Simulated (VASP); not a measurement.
# RbCaH3 (P4/mmm) in VASP: a series of runs

RbCaH3 is run at these levels: r2SCAN; tasks: single point.

Program: VASP 6.6.1. These are calculated values, not measurements. Logs are shortened: lines on timing, memory, paths and dates and some standing lists are left out, and cuts for length are marked.

## 1. The cell of the first run

It takes space group P4/mmm (No. 123, tetragonal). Conventional cell: a = 4.405 Å, b = 4.405 Å, c = 4.845 Å, α = 90.00°, β = 90.00°, γ = 90.00°. Within 4.1 Å of Rb (site symmetry 4/mmm) lie 12 H at 3.11 to 3.27 Å and 8 Ca at 3.95 Å. Within 2.9 Å of Ca (site symmetry 4/mmm) lie 6 H at 2.20 to 2.42 Å. Within 2.9 Å of H (site symmetry mmm) lie 2 Ca at 2.20 Å. Within 3.2 Å of H (site symmetry 4/mmm) lie 2 Ca at 2.42 Å and 4 Rb at 3.11 Å.

## 2. Single point, r2SCAN

File POSCAR:

```
RbCaH3
1.0
    4.4048121551      0.0000000000      0.0000000000
    0.0000000000      4.4048121551      0.0000000000
    0.0000000000      0.0000000000      4.8452933706
Rb Ca H
1 1 3
Direct
    0.0000000000      0.0000000000      0.0000000000
    0.5000000000      0.5000000000      0.5000000000
    0.0000000000      0.5000000000      0.5000000000
    0.5000000000      0.0000000000      0.5000000000
    0.5000000000      0.5000000000      0.0000000000
```

File INCAR.step1:

```
SYSTEM = RbCaH3
  PREC = Accurate
  ENCUT = 520
  ISMEAR = 0
  SIGMA = 0.05
  LREAL = .False.
  LASPH = .True.
  NELM = 100
  NBANDS = 19
  GGA = PE
  ALGO = Normal
  EDIFF = 1E-4
  LWAVE = .True.
  LCHARG = .False.
```

File INCAR.step2:

```
SYSTEM = RbCaH3
  PREC = Accurate
  ENCUT = 520
  EDIFF = 1E-7
  ISMEAR = 0
  SIGMA = 0.05
  LREAL = .False.
  LASPH = .True.
  NELM = 100
  ALGO = Normal
  ISIF = 2
  LWAVE = .False.
  LCHARG = .False.
  METAGGA = R2SCAN
  LMIXTAU = .True.
  NBANDS = 19
  ISTART = 1
```

File KPOINTS:

```
Automatic mesh
0
Gamma
  6 6 6
  0 0 0
```

Potentials or basis: VASP PAW PBE potentials, release 64 (Rb_sv, Ca_sv, H).

Launch:

```console
> cat potpaw_PBE.64/Rb_sv/POTCAR potpaw_PBE.64/Ca_sv/POTCAR potpaw_PBE.64/H/POTCAR > POTCAR
> cp INCAR.step1 INCAR
> mpirun -np 1 vasp_std > vasp.out
> cp INCAR.step2 INCAR
> mpirun -np 1 vasp_std > vasp.out
```

OUTCAR:

```text
SYSTEM = RbCaH3
   PREC = Accurate
   ENCUT = 520
   EDIFF = 1E-7
   ISMEAR = 0
   LREAL = .False.
   LASPH = .True.
   NELM = 100
   ISIF = 2
   METAGGA = R2SCAN
   ISTART = 1

 ion  position               nearest neighbor table
   1  0.000  0.000  0.000-   5 3.11   5 3.11   5 3.11   5 3.11   4 3.27   3 3.27   4 3.27   3 3.27
                             4 3.27   3 3.27   4 3.27   3 3.27   2 3.95   2 3.95   2 3.95   2 3.95
   2  0.500  0.500  0.500-   1 3.95   1 3.95   1 3.95   1 3.95   1 3.95   1 3.95   1 3.95   1 3.95

   3  0.000  0.500  0.500-   1 3.27   1 3.27   1 3.27   1 3.27
   4  0.500  0.000  0.500-   1 3.27   1 3.27   1 3.27   1 3.27
   5  0.500  0.500  0.000-   1 3.11   1 3.11   1 3.11   1 3.11

  LATTYP: Found a simple tetragonal cell.
 ALAT       =     4.4048121551
 C/A-ratio  =     1.1000000000

  Lattice vectors:

 A1 = (   4.4048121551,   0.0000000000,   0.0000000000)
 A2 = (   0.0000000000,   4.4048121551,   0.0000000000)
 A3 = (   0.0000000000,   0.0000000000,   4.8452933706)

Analysis of symmetry for initial positions (statically):
=====================================================================
 Subroutine PRICEL returns:
 Original cell was already a primitive cell.

 Routine SETGRP: Setting up the symmetry group for a
 simple tetragonal supercell.

 Subroutine GETGRP returns: Found 16 space group operations
 (whereof 16 operations were pure point group operations)
 out of a pool of 16 trial point group operations.

The static configuration has the point symmetry D_4h.

Analysis of symmetry for dynamics (positions and initial velocities):
=====================================================================
 Subroutine PRICEL returns:
 Original cell was already a primitive cell.

 Routine SETGRP: Setting up the symmetry group for a
 simple tetragonal supercell.

 Subroutine GETGRP returns: Found 16 space group operations
 (whereof 16 operations were pure point group operations)
 out of a pool of 16 trial point group operations.

The dynamic configuration has the point symmetry D_4h.

 Subroutine INISYM returns: Found 16 space group operations
 (whereof 16 operations are pure point group operations),
 and found     1 'primitive' translations

----------------------------------------------------------------------------------------

                                     Primitive cell

  volume of cell :      94.0102

  direct lattice vectors                    reciprocal lattice vectors
     4.404812155  0.000000000  0.000000000     0.227024437  0.000000000  0.000000000
     0.000000000  4.404812155  0.000000000     0.000000000  0.227024437  0.000000000
     0.000000000  0.000000000  4.845293371     0.000000000  0.000000000  0.206385852

  length of vectors
     4.404812155  4.404812155  4.845293371     0.227024437  0.227024437  0.206385852

  position of ions in fractional coordinates (direct lattice)
     0.000000000  0.000000000  0.000000000
     0.500000000  0.500000000  0.500000000
     0.000000000  0.500000000  0.500000000
     0.500000000  0.000000000  0.500000000
     0.500000000  0.500000000  0.000000000

  ion indices of the primitive-cell ions
   primitive index   ion index
                 1           1
                 2           2
                 3           3
                 4           4
                 5           5

----------------------------------------------------------------------------------------

 KPOINTS: Automatic mesh

Automatic generation of k-mesh.
 Grid dimensions read from file:
 generate k-points for:    6    6    6

 Generating k-lattice:

  Cartesian coordinates                     Fractional coordinates (reciprocal lattice)
     0.037837406  0.000000000  0.000000000     0.166666667  0.000000000  0.000000000
     0.000000000  0.037837406  0.000000000     0.000000000  0.166666667  0.000000000
     0.000000000  0.000000000  0.034397642     0.000000000  0.000000000  0.166666667

  Length of vectors
     0.037837406  0.037837406  0.034397642

  Shift w.r.t. Gamma in fractional coordinates (k-lattice)
     0.000000000  0.000000000  0.000000000

 Subroutine IBZKPT returns following result:
 ===========================================

 Found     40 irreducible k-points:

 Following reciprocal coordinates:
            Coordinates               Weight
  0.000000  0.000000  0.000000      1.000000
  0.166667  0.000000  0.000000      4.000000
  0.333333  0.000000  0.000000      4.000000
  0.500000  0.000000  0.000000      2.000000
  0.166667  0.166667  0.000000      4.000000
  0.333333  0.166667  0.000000      8.000000
[... 16 lines left out ...]
  0.333333  0.000000  0.333333      8.000000
  0.500000  0.000000  0.333333      4.000000
 [... further k-points ...]
   k-points           NKPTS =     40   k-points in BZ     NKDIM =     40   number of bands    NBANDS=     19
   number of dos      NEDOS =    301   number of ions     NIONS =      5
   total plane-waves  NPLWV =  46656
   dimension x,y,z NGX =    36 NGY =   36 NGZ =   36
   dimension x,y,z NGXF=    72 NGYF=   72 NGZF=   72
   ions per type =               1   1   3
   NGX,Y,Z   is equivalent  to a cutoff of  13.59, 13.59, 12.35 a.u.
   NGXF,Y,Z  is equivalent  to a cutoff of  27.17, 27.17, 24.70 a.u.
 SYSTEM =  RbCaH3
   PREC   = accura    normal or accurate (medium, high low for compatibility)
   ISTART =      1    job   : 0-new  1-cont  2-samecut
   ICHARG =      0    charge: 1-file 2-atom 10-const
   ISPIN  =      1    spin polarized calculation?
   LNONCOLLINEAR =      F non collinear calculations
   LSORBIT =      F    spin-orbit coupling
   LASPH  =      T    aspherical Exc in radial PAW
   ENCUT  =  520.0 eV  38.22 Ry    6.18 a.u.   8.19  8.19  9.01*2*pi/ulx,y,z
   NELM   =    100;   NELMIN=  2; NELMDL=  0     # of ELM steps
   EDIFF  = 0.1E-06   stopping-criterion for ELM
   LREAL  =      F    real-space projection
   EDIFFG = 0.1E-05   stopping-criterion for IOM
   NSW    =      0    number of steps for IOM
   IBRION =     -1    ionic relax: 0-MD 1-quasi-New 2-CG
   NFREE  =      0    steps in history (QN), initial steepest desc. (CG)
   ISIF   =      2    stress and relaxation
   ISYM   =      2    0-nonsym 1-usesym 2-fastsym
   POTIM  = 0.5000    time-step for ionic-motion
   TEBEG  =    0.0;   TEEND  =   0.0 temperature during run
   PSTRESS=    0.0 pullay stress
   NELECT =      22.0000    total number of electrons
   NUPDOWN=      -1.0000    fix difference up-down
   EMIN   =  10.00;   EMAX   =-10.00  energy-range for DOS
   EFERMI =   0.00;   METHOD = LEGACY
   ISMEAR =     0;   SIGMA  =   0.05  broadening in eV -4-tet -1-fermi 0-gaus
   EFERMI_NEDOS =   21; number of points for ismear=-14 and -15
   IALGO  =     38    algorithm
   IMIX   =      4    mixing-type and parameters
     AMIX     =   0.40;   BMIX     =  1.00
     AMIX_MAG =   1.60;   BMIX_MAG =  1.00
  volume/ion in A,a.u.               =      18.80       126.88
  Fermi-wavevector in a.u.,A,eV,Ry     =   1.008844  1.906439 13.847556  1.017767
  Thomas-Fermi vector in A             =   2.141736
   LORBIT       =      0    0 simple, 1 ext, 2 COOP (PROOUT), +10 PAW based schemes
   METAGGA = R2SCAN    functional components
   LHFCALC =     F    Hartree Fock is set to
   AEXX    =    0.0000 exact exchange contribution
   IVDW    =     0    specifies the selected vdW correction
   LEPSILON=     F    determine dielectric tensor
   LRPA    =     F    only Hartree local field effects (RPA)
 non-spin polarized calculation
 Gauss-broadening in eV      SIGMA  =   0.05
  energy-cutoff  :      520.00
  volume of cell :       94.01
 maximum number of plane-waves:      2570
 NGX is ok and might be reduce to    36
   NGX = 17   NGY = 17   NGZ = 19

 number of electron      21.9999999 magnetization

 Free energy of the ion-electron system (eV)
  ---------------------------------------------------
  ext. energy  EPLUGINS =         0.00000000
  ---------------------------------------------------
  free energy    TOTEN  =       -33.71582655 eV

  energy without entropy =      -33.71582655  energy(sigma->0) =      -33.71582655

 E-fermi :  -1.2949     XC(G=0):  -8.0969

 val. band max:       -1.5173020912   @ k =   0.5000   0.5000   0.0000
 cond. band min:       2.1932045917   @ k =   0.5000   0.5000   0.0000
 fundamental gap:      3.7105066829
 Fermi energy:        -1.2949042351

 k-point     1 :       0.0000    0.0000    0.0000
  band No.  band energies     occupation
      1     -41.5023      2.00000
      2     -27.6993      2.00000
      3     -21.6807      2.00000
      4     -21.6142      2.00000
      5     -21.6142      2.00000
      6     -11.2494      2.00000
[... 11 lines left out ...]
     18       7.0089      0.00000
     19       7.0089      0.00000

 k-point     2 :       0.1667    0.0000    0.0000
  band No.  band energies     occupation
      1     -41.5019      2.00000
      2     -27.6971      2.00000
      3     -21.6801      2.00000
      4     -21.6257      2.00000
      5     -21.6137      2.00000
      6     -11.2463      2.00000
[... 11 lines left out ...]
     18       6.6794      0.00000
     19       7.0863      0.00000

 k-point     3 :       0.3333    0.0000    0.0000
  band No.  band energies     occupation
      1     -41.5011      2.00000
      2     -27.6928      2.00000
      3     -21.6789      2.00000
      4     -21.6485      2.00000
      5     -21.6125      2.00000
      6     -11.3635      2.00000
[... 11 lines left out ...]
     18       6.1277      0.00000
     19       6.9210      0.00000

 k-point     4 :       0.5000    0.0000    0.0000
  band No.  band energies     occupation
      1     -41.5008      2.00000
      2     -27.6906      2.00000
      3     -21.6783      2.00000
      4     -21.6599      2.00000
      5     -21.6120      2.00000
      6     -11.4200      2.00000
[... 11 lines left out ...]
     18       5.7174      0.00000
     19       5.8965      0.00000

 k-point     5 :       0.1667    0.1667    0.0000
  band No.  band energies     occupation
      1     -41.5015      2.00000
      2     -27.6949      2.00000
      3     -21.6795      2.00000
      4     -21.6253      2.00000
      5     -21.6250      2.00000
      6     -11.2478      2.00000
[... 11 lines left out ...]
     18       6.6562      0.00000
     19       7.2140      0.00000
[... 334 lines left out ...]
      2     -27.6975      2.00000
      3     -21.6912      2.00000
      4     -21.6136      2.00000
      5     -21.6136      2.00000
      6     -11.3413      2.00000
[... 11 lines left out ...]
     18       6.1401      0.00000
     19       6.4573      0.00000

 k-point    22 :       0.1667    0.0000    0.3333
  band No.  band energies     occupation
      1     -41.5017      2.00000
      2     -27.6953      2.00000
      3     -21.6908      2.00000
      4     -21.6254      2.00000
      5     -21.6131      2.00000
      6     -11.3306      2.00000
[... 11 lines left out ...]
     18       6.7997      0.00000
     19       7.0525      0.00000

 k-point    23 :       0.3333    0.0000    0.3333
  band No.  band energies     occupation
      1     -41.5009      2.00000
      2     -27.6908      2.00000
      3     -21.6902      2.00000
      4     -21.6487      2.00000
      5     -21.6121      2.00000
      6     -11.3442      2.00000
[... 11 lines left out ...]
     18       7.3382      0.00000
     19       7.5149      0.00000

 k-point    24 :       0.5000    0.0000    0.3333
  band No.  band energies     occupation
      1     -41.5005      2.00000
      2     -27.6885      2.00000
      3     -21.6899      2.00000
      4     -21.6603      2.00000
      5     -21.6116      2.00000
      6     -11.3949      2.00000
[... 11 lines left out ...]
     18       7.1358      0.00000
     19       7.7143      0.00000

 [... further k-points ...]

------------------------ aborting loop because EDIFF is reached ----------------------------------------

  FORCE on cell =-STRESS in cart. coord.  units (eV):
  Direction    XX          YY          ZZ          XY          YZ          ZX
  --------------------------------------------------------------------------------------
  -------------------------------------------------------------------------------------
  Total        0.6334837      0.6334837     -1.5732298      0.0000000      0.0000000     -0.0000000
  in kB       10.7962062     10.7962062    -26.8119188      0.0000000      0.0000000     -0.0000000
  external PRESSURE =      -1.7398354 kB  Pullay stress =       0.0000000 kB

 VOLUME and BASIS-vectors are now :
 -----------------------------------------------------------------------------
  energy-cutoff  :      520.00
  volume of cell :       94.01
      direct lattice vectors                 reciprocal lattice vectors
     4.404812155  0.000000000  0.000000000     0.227024437  0.000000000  0.000000000
     0.000000000  4.404812155  0.000000000     0.000000000  0.227024437  0.000000000
     0.000000000  0.000000000  4.845293371     0.000000000  0.000000000  0.206385852

 POSITION                                       TOTAL-FORCE (eV/Angst)
 -----------------------------------------------------------------------------------
      0.00000      0.00000      0.00000         0.000000      0.000000      0.000000
      2.20241      2.20241      2.42265         0.000000      0.000000      0.000000
      0.00000      2.20241      2.42265         0.000000      0.000000      0.000000
      2.20241      0.00000      2.42265         0.000000      0.000000      0.000000
      2.20241      2.20241      0.00000         0.000000      0.000000      0.000000
 -----------------------------------------------------------------------------------
    total drift:                                0.000000      0.000000      0.000000

  FREE ENERGIE OF THE ION-ELECTRON SYSTEM (eV)
  ---------------------------------------------------
  free  energy   TOTEN  =       -33.7158265549 eV

  energy  without entropy=      -33.7158265549  energy(sigma->0) =      -33.71582655
```

It took 6 min on 1 thread of Oxide Virtual Turin-like, shared host; peak memory 0.23 GiB.

What came out:

```yaml
Free_energy: -33.7158 eV
Pressure: -0.2 GPa
Band_gap_on_the_k_mesh: 3.71 eV, direct
```

Stress tensor (GPa, compression positive):
```
 1.08  0.00  0.00
 0.00  1.08  0.00
 0.00  0.00 -2.68
```

Caveat: the PAW data sets were made with another functional, which shifts forces and pressure a little.

## 3. Single point, r2SCAN

Changes to POSCAR since step 2:

```diff
@@ -2,5 +2,5 @@
 1.0
-    4.4048121551      0.0000000000      0.0000000000
-    0.0000000000      4.4048121551      0.0000000000
-    0.0000000000      0.0000000000      4.8452933706
+    5.2491280663      0.0000000000      0.0000000000
+    0.0000000000      5.2491280663      0.0000000000
+    0.0000000000      0.0000000000      3.4119332431
 Rb Ca H
```

File INCAR.step1:

```
  PREC = Accurate
  ENCUT = 520
  ISMEAR = 0
  SIGMA = 0.05
  LREAL = F
  LASPH = T
  NELM = 60
  NBANDS = 19
  GGA = PE
  ALGO = Normal
  EDIFF = 1E-4
  LWAVE = T
  LCHARG = F
```

File INCAR.step2:

```
  PREC = Accurate
  ENCUT = 520
  EDIFF = 1E-6
  ISMEAR = 0
  SIGMA = 0.05
  LREAL = F
  LASPH = T
  NELM = 60
  ALGO = Normal
  ISIF = 2
  LWAVE = F
  LCHARG = T
  METAGGA = R2SCAN
  LMIXTAU = T
  LELF = T
  LVHAR = T
  NBANDS = 19
  ISTART = 1
```

File KPOINTS:

```
regular mesh
0
Gamma
  6 6 6
```

Potentials or basis: VASP PAW PBE potentials, release 64 (Rb_sv, Ca_sv, H).

Launch:

```console
> cat potpaw_PBE.64/Rb_sv/POTCAR potpaw_PBE.64/Ca_sv/POTCAR potpaw_PBE.64/H/POTCAR > POTCAR
> cp INCAR.step1 INCAR
> mpirun -np 1 vasp_std > vasp.out
> cp INCAR.step2 INCAR
> mpirun -np 1 vasp_std > vasp.out
```

Wall time 4.7 min (1 thread of Oxide Virtual Turin-like, shared host); peak memory 0.23 GiB.

It converged, with:

```
Free energy            : -31.5435 eV
Pressure               : 6.2 GPa
Band gap on the k mesh : 2.72 eV, indirect (least direct gap 2.79 eV)
```

Stress tensor (GPa, compression positive):
```
-4.85  0.00  0.00
 0.00 -4.85  0.00
 0.00  0.00 28.18
```

Levels at points of the mesh, in eV from the valence-band top:
```tsv
k point	band 7	band 8	band 9	band 10	band 11	band 12	band 13	band 14	band 15	band 16
(0.00, 0.00, 0.00)	-11.11	-10.57	-4.06	-2.03	-1.50	4.70	5.29	5.29	5.49	7.12
(0.50, 0.00, 0.00)	-11.11	-10.57	-3.67	-1.90	-1.41	4.56	4.61	4.77	4.90	6.56
(0.50, 0.50, 0.00)	-11.17	-10.57	-3.59	-1.28	-1.28	2.72	3.26	5.58	6.11	6.90
(0.00, 0.00, 0.50)	-10.91	-10.91	-1.26	-0.43	-0.25	4.19	4.19	4.82	4.82	5.45
(0.50, 0.00, 0.50)	-10.94	-10.91	-1.27	-0.45	0.00	2.79	3.86	4.23	5.47	7.28
(0.50, 0.50, 0.50)	-10.94	-10.94	-0.84	-0.84	0.00	3.45	3.45	5.06	5.09	6.09
```

Caveat: the PAW data sets were made with another functional, which shifts forces and pressure a little. A k mesh can miss the band edges.

(Continued in part 2 of 2.)
